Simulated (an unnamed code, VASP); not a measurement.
# Cross-check of SrHfO3 between VASP and the unnamed code

Aim: how closely do two programs agree when they are given the same cell, functional and k mesh?

Program: the unnamed code. Level of theory: plane waves, with VASP 6.6.1 beside it; single point at LDA. Results are calculated unless marked as measured.

**1. Set-up**

Symmetry: Imma, No. 74, orthorhombic system. Conventional cell: a = 5.769 Å, b = 8.118 Å, c = 5.793 Å, α = 90.00°, β = 90.00°, γ = 90.00°. Hf has 6 O at 2.07 to 2.08 Å nearest. Sr has 11 O at 2.50 to 3.17 Å nearest. Nearest to O lie 2 Hf at 2.08 Å and 3 Sr at 2.50 to 2.93 Å. Nearest to O lie 2 Hf at 2.07 Å and 4 Sr at 2.61 to 3.17 Å. Farther neighbours and most contacts between anions are not listed.

**2. VASP: single point, LDA**

With cell and atoms fixed, the geometry can't cause a difference; cores, projectors, grids and the points listed under the comparison can.

Lines of VASP's logs that name or quote its potential files are left out.

INCAR

```
SYSTEM = SrHfO3
PREC = Accurate
ENCUT = 520
EDIFF = 1E-07
NELM = 100
ISMEAR = 0
SIGMA = 0.01
LREAL = .FALSE.
ALGO = Normal
GGA = CA
NBANDS = 50
LASPH = .TRUE.
LORBIT = 11
LWAVE = .FALSE.
LCHARG = .FALSE.
KPAR = 4
```

POSCAR

```
SrHfO3
1.0
   -2.8842796374      4.0589842039      2.8963334330
    2.8842796374     -4.0589842039      2.8963334330
    2.8842796374      4.0589842039     -2.8963334330
Hf Sr O
2 2 6
Direct
    0.5000000000      0.0000000000      0.5000000000
    0.0000000000      0.0000000000      0.0000000000
    0.7606584090      0.5106584090      0.2500000000
    0.2393415910      0.4893415910      0.7500000000
    0.3288842512      0.0788842512      0.2500000000
    0.6711157488      0.9211157488      0.7500000000
    0.7935082046      0.0000000000      0.2935082046
    0.2064917954      0.5000000000      0.2064917954
    0.2064917954      0.0000000000      0.7064917954
    0.7935082046      0.5000000000      0.7935082046
```

KPOINTS

```
Automatic mesh
0
Gamma
6 6 6
0 0 0
```

PAW data sets: Hf_sv_GW, Sr_sv and O (PBE family, release 64).

Started as:

```
$ mpirun -np 4 vasp_std
```

Numbers of over 12 decimals in the logs are rounded to 6 here.

Log:

```text
[banner, memory and clock lines left out]
running    4 mpi-ranks, on    1 nodes
 distrk:  each k-point on    1 cores,    4 groups
 distr:  one band on    1 cores,    1 groups

 POSCAR found type information on POSCAR HfSrO
 POSCAR found :  3 types and      10 ions
|                                                                             |
|               ----> ADVICE to this user running VASP <----                  |
|                                                                             |
|     You enforced a specific xc type in the INCAR file but a different       |
|     [... a line on the potential file left out ...]
|     I HOPE YOU KNOW WHAT YOU ARE DOING!                                     |
|                                                                             |

 LDA part: xc-table for (Slater(with rela. corr.)+CA(PZ))
 , standard interpolation
 POSCAR, INCAR and KPOINTS ok, starting setup
 FFT: planning ... GRIDC
 FFT: planning ... GRID_SOFT
 FFT: planning ... GRID
 WAVECAR not read
 entering main loop
       N       E                     dE             d eps       ncg     rms          rms(c)
DAV:   1     0.627096867251E+03    0.62710E+03   -0.44796E+04  4600   0.158E+03
DAV:   2    -0.661939878468E+02   -0.69329E+03   -0.67150E+03  6164   0.376E+02
DAV:   3    -0.113280796609E+03   -0.47087E+02   -0.46831E+02  5518   0.103E+02
DAV:   4    -0.116034214277E+03   -0.27534E+01   -0.27503E+01  7424   0.153E+01
DAV:   5    -0.116054635622E+03   -0.20421E-01   -0.20415E-01  5828   0.168E+00    0.122E+02
DAV:   6    -0.101072899456E+03    0.14982E+02   -0.77045E+01  5266   0.350E+01    0.966E+01
DAV:   7    -0.100477918157E+03    0.59498E+00   -0.77456E+00  5632   0.134E+01    0.756E+01
DAV:   8    -0.101096336397E+03   -0.61842E+00   -0.23035E+00  5872   0.759E+00    0.591E+01
DAV:   9    -0.100398317527E+03    0.69802E+00   -0.23402E+00  5412   0.756E+00    0.372E+01
DAV:  10    -0.100401128529E+03   -0.28110E-02   -0.10002E-01  6816   0.130E+00    0.196E+01
DAV:  11    -0.100398869120E+03    0.22594E-02   -0.54951E-03  6374   0.326E-01    0.137E+01
DAV:  12    -0.100398255891E+03    0.61323E-03   -0.19675E-03  6328   0.199E-01    0.659E+00
DAV:  13    -0.100398136864E+03    0.11903E-03   -0.98997E-04  6782   0.128E-01    0.223E+00
DAV:  14    -0.100398130639E+03    0.62249E-05   -0.61733E-05  5968   0.357E-02    0.992E-01
DAV:  15    -0.100398122886E+03    0.77536E-05   -0.32798E-05  5520   0.259E-02    0.178E-01
DAV:  16    -0.100398122746E+03    0.13944E-06   -0.51908E-06  6160   0.105E-02    0.459E-02
DAV:  17    -0.100398122798E+03   -0.51517E-07   -0.45517E-07  5064   0.313E-03
   1 F= -.10039812E+03 E0= -.10039812E+03  d E =-.205796E-34
```

Parts of OUTCAR (step 2):

```text
ion  position               nearest neighbor table
   1  0.500  0.000  0.500-   7 2.07   9 2.07  10 2.07   8 2.07   5 2.08   6 2.08   4 3.49   3 3.49
                             3 3.53   4 3.53   4 3.53   3 3.53   4 3.59   3 3.59
   2  0.000  0.000  0.000-   7 2.07   9 2.07   8 2.07  10 2.07   5 2.08   6 2.08   3 3.49   4 3.49
                             3 3.53   4 3.53   4 3.53   3 3.53   3 3.59   4 3.59
   3  0.761  0.511  0.250-   5 2.50   7 2.61   9 2.61  10 2.61   8 2.61   6 2.93   6 2.93   8 3.17
                            10 3.17   7 3.17   9 3.17   5 3.29   1 3.49   2 3.49   2 3.53   2 3.53
   4  0.239  0.489  0.750-   6 2.50   7 2.61   8 2.61   9 2.61  10 2.61   5 2.93   5 2.93  10 3.17
                             7 3.17   9 3.17   8 3.17   6 3.29   1 3.49   2 3.49   2 3.53   1 3.53
   5  0.329  0.079  0.250-   1 2.08   2 2.08   3 2.50   4 2.93   4 2.93   3 3.29
   6  0.671  0.921  0.750-   1 2.08   2 2.08   4 2.50   3 2.93   3 2.93   4 3.29
   7  0.794  0.000  0.294-   1 2.07   2 2.07   3 2.61   4 2.61   3 3.17   4 3.17
   8  0.206  0.500  0.206-   1 2.07   2 2.07   4 2.61   3 2.61   3 3.17   4 3.17
   9  0.206  0.000  0.706-   1 2.07   2 2.07   3 2.61   4 2.61   3 3.17   4 3.17
  10  0.794  0.500  0.794-   2 2.07   1 2.07   3 2.61   4 2.61   4 3.17   3 3.17

  LATTYP: Found a body centered orthorhombic cell.
 ALAT       =     5.7685592748
 B/A-ratio  =     1.0041791356
 C/A-ratio  =     1.4072783205

 Subroutine GETGRP returns: Found  8 space group operations
 (whereof  4 operations were pure point group operations)

The static configuration has the point symmetry C_2h.
 The point group associated with its full space group is D_2h.

 Found     46 irreducible k-points:

   k-points           NKPTS =     46   k-points in BZ     NKDIM =     46   number of bands    NBANDS=     50

   dimension x,y,z NGX =    48 NGY =   48 NGZ =   48
   dimension x,y,z NGXF=    96 NGYF=   96 NGZF=   96

   ENCUT  =  520.0 eV  38.22 Ry    6.18 a.u.  10.71 10.71 10.71*2*pi/ulx,y,z

   NELECT =      80.0000    total number of electrons

 k-points in reciprocal lattice and weights: Automatic mesh
   0.00000000  0.00000000  0.00000000       0.005
   0.16666667  0.00000000  0.00000000       0.019
   0.33333333  0.00000000  0.00000000       0.019
   0.50000000  0.00000000 -0.00000000       0.009
  -0.00000000  0.16666667  0.00000000       0.019
   0.16666667  0.16666667  0.00000000       0.037
   0.33333333  0.16666667  0.00000000       0.037
   0.50000000  0.16666667 -0.00000000       0.037
  -0.33333333  0.16666667  0.00000000       0.037
[...]
-0.33333333 -0.33333333  0.33333333       0.009
   0.50000000  0.50000000  0.50000000       0.005

 average (electrostatic) potential at core
       1 -85.7220       2 -85.7220       3 -34.6051       4 -34.6051       5 -69.3579
       6 -69.3579       7 -69.4752       8 -69.4752       9 -69.4752      10 -69.4752

 E-fermi :   3.2120

 k-point     1 :       0.0000    0.0000    0.0000
  band No.  band energies     occupation
    ...
     36       2.7846      2.00000
     37       2.9434      2.00000
     38       2.9633      2.00000
     39       3.0419      2.00000
     40       3.0989      2.00000
     41       7.0363      0.00000
     42       7.2857      0.00000
     43       7.3986      0.00000
     44       8.1874      0.00000
     45       9.0417      0.00000
    ...

 k-point     2 :       0.1667    0.0000    0.0000
  band No.  band energies     occupation
    ...
     36       2.7674      2.00000
     37       2.8378      2.00000
     38       2.9446      2.00000
     39       2.9729      2.00000
     40       2.9826      2.00000
     41       7.3267      0.00000
     42       7.5774      0.00000
     43       7.6604      0.00000
     44       8.5521      0.00000
     45       9.2853      0.00000
    ...

 k-point     3 :       0.3333    0.0000    0.0000
  band No.  band energies     occupation
    ...
     36       2.6037      2.00000
     37       2.6285      2.00000
     38       2.7970      2.00000
     39       2.9220      2.00000
     40       2.9599      2.00000
     41       8.0350      0.00000
     42       8.2264      0.00000
     43       8.3064      0.00000
     44       9.2600      0.00000
     45       9.5015      0.00000
    ...

  Total       -3.6092239     -3.9255167     -3.9174335      0.0000000      0.0000000      0.0000000
  in kB      -42.6344955    -46.3707521    -46.2752673      0.0000000      0.0000000      0.0000000
  external PRESSURE =     -45.0935050 kB  Pullay stress =       0.0000000 kB

  energy-cutoff  :      520.00
  volume of cell :      135.63
      direct lattice vectors                 reciprocal lattice vectors
    -2.884279637  4.058984204  2.896333433     0.000000000  0.123183529  0.172632058
     2.884279637 -4.058984204  2.896333433     0.173353510  0.000000000  0.172632058
     2.884279637  4.058984204 -2.896333433     0.173353510  0.123183529  0.000000000

 POSITION                                       TOTAL-FORCE (eV/Angst)
 -----------------------------------------------------------------------------------
      0.00000      4.05898      0.00000         0.000000      0.000000     -0.000000
      0.00000      0.00000      0.00000         0.000000      0.000000      0.000000
      0.00000      2.02949      2.95807         0.000000      0.000000     -0.000175
      2.88428      2.02949     -0.06174         0.000000      0.000000      0.000175
      0.00000      2.02949      0.45695        -0.000000     -0.000000     -0.002035
      2.88428      2.02949      2.43938         0.000000      0.000000      0.002035
     -1.44214      4.41218      1.44817        -0.000000      0.000232     -0.000000
      1.44214     -0.35320      1.44817         0.000000     -0.000232      0.000000
      1.44214      3.70579     -1.44817         0.000000     -0.000232      0.000000
      1.44214      4.41218      1.44817        -0.000000      0.000232     -0.000000
 -----------------------------------------------------------------------------------
    total drift:                               -0.000000     -0.000000      0.000000

  FREE ENERGIE OF THE ION-ELECTRON SYSTEM (eV)
  ---------------------------------------------------
  free  energy   TOTEN  =      -100.3981227978 eV

  energy  without entropy=     -100.3981227978  energy(sigma->0) =     -100.39812280

 total charge
# of ion       s       p       d       f       tot
--------------------------------------------------
    1        4.359   6.044   1.276   0.151  11.831
    2        4.359   6.044   1.276   0.151  11.831
    3        1.999   5.732   0.221   0.000   7.952
    4        1.999   5.732   0.221   0.000   7.952
    5        1.545   3.479   0.000   0.000   5.025
    6        1.545   3.479   0.000   0.000   5.025
    7        1.545   3.485   0.000   0.000   5.030
    8        1.545   3.485   0.000   0.000   5.030
    9        1.545   3.485   0.000   0.000   5.030
   10        1.545   3.485   0.000   0.000   5.030
--------------------------------------------------
tot         21.989  44.450   2.994   0.302  69.736

[... 3 further parts left out ...]
```

The run ends at a pressure of -4.51 GPa, with forces up to 0.0020 eV/Å.

**3. The unnamed code: single point, LDA**

The unnamed code runs on its default PAW (the set named soft_2) files.

The same cell, functional (in two slightly different forms), mesh and smearing now go to the unnamed code, which takes its cutoff from its data sets.

input.yaml

```yaml
crystal:
  lattice:
    - [-2.8842796374, 4.0589842039, 2.896333433]
    - [2.8842796374, -4.0589842039, 2.896333433]
    - [2.8842796374, 4.0589842039, -2.896333433]
  atoms:
    - { symbol: Hf, position: [0.5, 0.0, 0.5] }
    - { symbol: Hf, position: [0.0, 0.0, 0.0] }
    - { symbol: Sr, position: [0.760658409, 0.510658409, 0.25] }
    - { symbol: Sr, position: [0.239341591, 0.489341591, 0.75] }
    - { symbol: O, position: [0.3288842512, 0.0788842512, 0.25] }
    - { symbol: O, position: [0.6711157488, 0.9211157488, 0.75] }
    - { symbol: O, position: [0.7935082046, 0.0, 0.2935082046] }
    - { symbol: O, position: [0.2064917954, 0.5, 0.2064917954] }
    - { symbol: O, position: [0.2064917954, 0.0, 0.7064917954] }
    - { symbol: O, position: [0.7935082046, 0.5, 0.7935082046] }
hamiltonian:
  xc: lda
  pseudopotentials: { kind: paw }
kpoints:
  mp_grid: { grid: [6, 6, 6] }
scf:
  occupations: { method: gaussian, width: 0.01 }
  n_extra_bands: 6
output:
  forces: true
  stress: true
  eigenvalues: true
  write_density: true
  write_potential: true
  elf: true
  volumetric_format: npy
```

Started as:

```
$ dft run input.yaml --threads 4 --pin off --max-ram 9216MiB --backend cpu --events-out ev --progress --plain --runs-dir out
```

Log:

```text
scf.n_extra_bands = 6 over 54 filled bands (N_el = 108.0): the run solves 60 bands
Engine: dft, aarch64-unknown-linux-gnu
Pseudopotentials: kind: paw
Pseudopotential: Hf, paw, valence charge 26, recommended cutoff 420 eV (normal), Hf.paw
Pseudopotential: Sr, paw, valence charge 10, recommended cutoff 420 eV (normal), Sr.paw
Pseudopotential: O, paw, valence charge 6, recommended cutoff 420 eV (normal), O.paw
Functional definition: SPW92
  exchange = slater_x
  correlation = pw_c
Crystal: 10 atoms, lattice volume = 135.632 Å³
Basis set: ecut = 420 eV, 2685 PW (Γ)
Bands: 60, of which v1, the nominal top of the filled ones, is band 54 counted from 1 (53 counted from 0)
Symmetry: 8 space group operations
Space group: Imma (ITA 74), of the structure as read, at distance tolerance 5.1e-5 Å
k-points: 46 of 216
Non-local potential: Hf, projectors of the file, l = 0: 3, l = 1: 2, l = 2: 2, l = 3: 3
Non-local potential: Sr, projectors of the file, l = 0: 3, l = 1: 2, l = 2: 2
Non-local potential: O, projectors of the file, l = 0: 2, l = 1: 2, l = 2: 1
PAW form: soft (Blöchl's): semilocal exchange-correlation on the pseudo side does not see the compensation charge
PAW frozen core: Hf, regenerated for the run's functional, and the local potential with it (the file was generated under x = pbe(κ = 0.804, μ = 0.219515), c = pbe(β = 0.066725))
PAW frozen core: Sr, regenerated for the run's functional, and the local potential with it (the file was generated under x = pbe(κ = 0.804, μ = 0.219515), c = pbe(β = 0.066725))
PAW frozen core: O, regenerated for the run's functional, and the local potential with it (the file was generated under x = pbe(κ = 0.804, μ = 0.219515), c = pbe(β = 0.066725))
PAW one-centre angular grid: Hf, 590 points (default); XC on 64 Gauss nodes
PAW one-centre angular grid: Sr, 110 points (default); XC on 64 Gauss nodes
PAW one-centre angular grid: O, 110 points (default); XC on 64 Gauss nodes
Initial density: superposition of atomic densities (neutral atoms: chi_scale 0, normalization atom), corrected by the library's trained network
Initial wavefunctions: pseudopotential atomic-orbital guess
Functional: x = slater, c = lda
SCF iter   1: F=—  HF=-41193.562534 eV  |F-HF|=—  |Δ(HF+E_count)|=         —  Δρ=1.84e-2  dr2=4.31e-1  ethr=1.77e-3  ⟨swp⟩=9.0  Hψ=12339  notcnv=0
preconditioner: auto → Resta (q_TF=auto, 2.627 Å⁻¹)  ε∞=4.7  [insulator: Δε(μ)=3.639 eV  Ē_g=16.938 eV  σ=0.010 eV  W_gap=1.00  n_scr=50 (ndim 8)  ℏωp=32.5 eV  f_vac=0.008  D(μ)=0.00/eV (n_scr^D=0)  ε∞_Penn≈4.7]
SCF iter   2: F=—  HF=-41193.466104 eV  |F-HF|=—  |Δ(HF+E_count)|=   9.64e-2  Δρ=5.42e-3  dr2=1.40e-2  ethr=3.99e-4  ⟨swp⟩=2.8  Hψ=5602  notcnv=0  defer=72
SCF iter   3: F=—  HF=-41193.462232 eV  |F-HF|=—  |Δ(HF+E_count)|=   3.87e-3  Δρ=2.26e-3  dr2=3.80e-3  ethr=1.29e-5  ⟨swp⟩=2.1  Hψ=4924  notcnv=0  defer=72
SCF iter   4: F=—  HF=-41193.461616 eV  |F-HF|=—  |Δ(HF+E_count)|=   6.16e-4  Δρ=7.35e-4  dr2=5.04e-4  ethr=3.52e-6  ⟨swp⟩=2.0  Hψ=4251  notcnv=0  defer=72
SCF iter   5: F=—  HF=-41193.461176 eV  |F-HF|=—  |Δ(HF+E_count)|=   4.40e-4  Δρ=1.76e-4  dr2=3.30e-5  ethr=4.67e-7  ⟨swp⟩=2.3  Hψ=4883  notcnv=0  defer=72
SCF iter   6: F=—  HF=-41193.461181 eV  |F-HF|=—  |Δ(HF+E_count)|=   4.42e-6  Δρ=5.00e-5  dr2=3.96e-6  ethr=3.06e-8  ⟨swp⟩=2.0  Hψ=5121  notcnv=0  defer=72
SCF iter   7: F=—  HF=-41193.461180 eV  |F-HF|=—  |Δ(HF+E_count)|=   9.91e-7  Δρ=7.74e-6  dr2=1.35e-7  ethr=3.66e-9  ⟨swp⟩=2.0  Hψ=4675  notcnv=0  defer=72
SCF iter   8: F=-41193.461180 eV  HF=-41193.461180 eV  |F-HF|=2.24e-8  |Δ(HF+E_count)|=   1.17e-8  Δρ=4.63e-6  dr2=2.90e-8  ethr=9.26e-11  ⟨swp⟩=15.6  Hψ=23187  notcnv=0
SCF 1 converged in 8 iterations: F = -41193.461180 eV  dr2 = 2.90e-8
  greatest PAW one-centre occupation: 0.998 electrons in one spin orbital (limit 2), on the Hf atom at site 1 (counted from 0), in its partial waves of l = 3
SCF converged after 8 iterations
Free energy (F): -41193.461180 eV
Harris-Foulkes:  -41193.461180 eV  (|F-HF|=2.24e-8)
Internal energy: -41193.461180 eV  (E = F + TS)
E sigma→0 (E₀):  -41193.461180 eV
Fermi energy:    12.580862 eV
--- Per-component energies (eV) ---
  E_band       = -247.945515
  E_kinetic    = 2383.288759
  E_local      = -16122.476277  (includes V_loc(G=0)·N_el)
  E_nonlocal   = -1750.294669
  E_hartree    = 7070.559511
  E_xc         = -1376.559616
  E_vxc        = -1420.488078  (∫ρ·V_xc dr)
  E_paw        = -19449.633983  (= ΣΔE_a)
  E_vpaw       = 2520.884146  (= ΣTr[D̂ρ^β])
  E_aug_tail   = 0.015169  (compensation charges beyond the density's cutoff)
  E_ewald      = -11954.444359
  E_core_change = 6.084285  (= ΣΔE_core)
  E_smearing   = -0.000000  (= −TS)
  E_closure    = -0.000000  (closes the sum)
  Σ components = -41193.461180   (vs F -41193.461180, Δ=0.00e0)
--- Forces (eV/Å), atoms counted from 1 ---
  atom   1  Hf     0.00000000     0.00000000     0.00000000
  atom   2  Hf     0.00000000     0.00000000     0.00000000
  atom   3  Sr     0.00000000     0.00000000     0.00641089
  atom   4  Sr     0.00000000     0.00000000    -0.00641089
  atom   5  O      0.00000000     0.00000000     0.00097043
  atom   6  O      0.00000000     0.00000000    -0.00097043
  atom   7  O      0.00000000     0.00055803     0.00000000
  atom   8  O      0.00000000    -0.00055803     0.00000000
  atom   9  O      0.00000000    -0.00055803    -0.00000000
  atom  10  O      0.00000000     0.00055803    -0.00000000
  max |Σ_I F_I| component: 1.73e-18 eV/Å
--- Stress (GPa, compression-positive) ---
       -5.094095       0.000000       0.000000
        0.000000      -5.459483       0.000000
        0.000000       0.000000      -5.630711
  P = ⅓ Tr σ = -5.3948 GPa (-53.948 kbar)
--- Band table (eV; the first three rows and the last of 46) ---
  k-point 0: bands = [... 50 lower, 10.4416, 10.4611, 10.5587, 10.6172, 14.5445, 14.7950, 14.9045, 15.6733, ... 2 higher]
  k-point 1: bands = [... 50 lower, 10.2905, 10.3977, 10.4408, 10.4453, 14.8647, 15.1025, 15.1503, 16.1033, ... 2 higher]
  k-point 2: bands = [... 50 lower, 10.1114, 10.2006, 10.2733, 10.3654, 15.5949, 15.7550, 15.7788, 16.8961, ... 2 higher]
  k-point 45: bands = [... 50 lower, 9.8740, 10.2940, 10.3800, 10.6094, 14.9799, 16.2817, 16.5993, 17.1537, ... 2 higher]
```

Elapsed: 8.3 s, on 4 threads of Arm Neoverse V2, shared host; peak memory 0.65 GiB.

The column dr2 measures how far the density is from self-consistency, as an energy; F and HF (Harris–Foulkes) agree once it is small.

The run ends at a pressure of -5.39 GPa, with forces up to 0.0064 eV/Å.

**4. Side by side**

Known differences besides the potentials themselves: the two LDA forms differ slightly; the data sets hold 108 valence electrons in the unnamed code (default PAW (the set named soft_2) files) and 80 in VASP; the cutoff is 420 eV in the unnamed code and 520 eV in VASP; the unnamed code makes its cores anew for this functional, VASP keeps those of its PBE data sets; VASP's log shows a relativistic correction to its local exchange, the unnamed code's none. Total energies have different zeros and are not compared.

Both answers:

| quantity | unnamed code | VASP | difference |
| --- | --- | --- | --- |
| gap on the k mesh (eV) | 3.927 | 3.908 | +0.020 |

At this near-relaxed geometry the largest component of a force difference is 7 meV/Å. Not compared: the pressure (VASP's GW data sets at this cutoff don't carry it). A gap on the mesh is an upper bound, since the band edges may lie between its points; neither run holds spin-orbit coupling, which can move the band edges of a compound of Hf.

**5. What came out**

| Quantity | Value |
| --- | --- |
| difference in gap on the k mesh (single point, LDA) | 0.020 eV |

In words: The difference in gap on the k mesh is 0.020 eV (single point, LDA), within the 0.08 eV picked in this series as the mark of a large difference. 1 further run of this series is not shown here. Such differences can come from data sets, numerical settings and the points named under the comparisons, not from the functional's error against experiment.

[Lines on the potential files, build, host, timing and source positions are cut from VASP's logs without a mark.]

[Logs are printed without paths, hosts, clocks, repeated set-up lines and the standing remarks that a program may print on its own settings, such as how far it seeks lower states.]

[Hosts, paths, dates, database ids (printed as entryN), source tags and the programs' standing remarks are cut or masked in the printed files.]
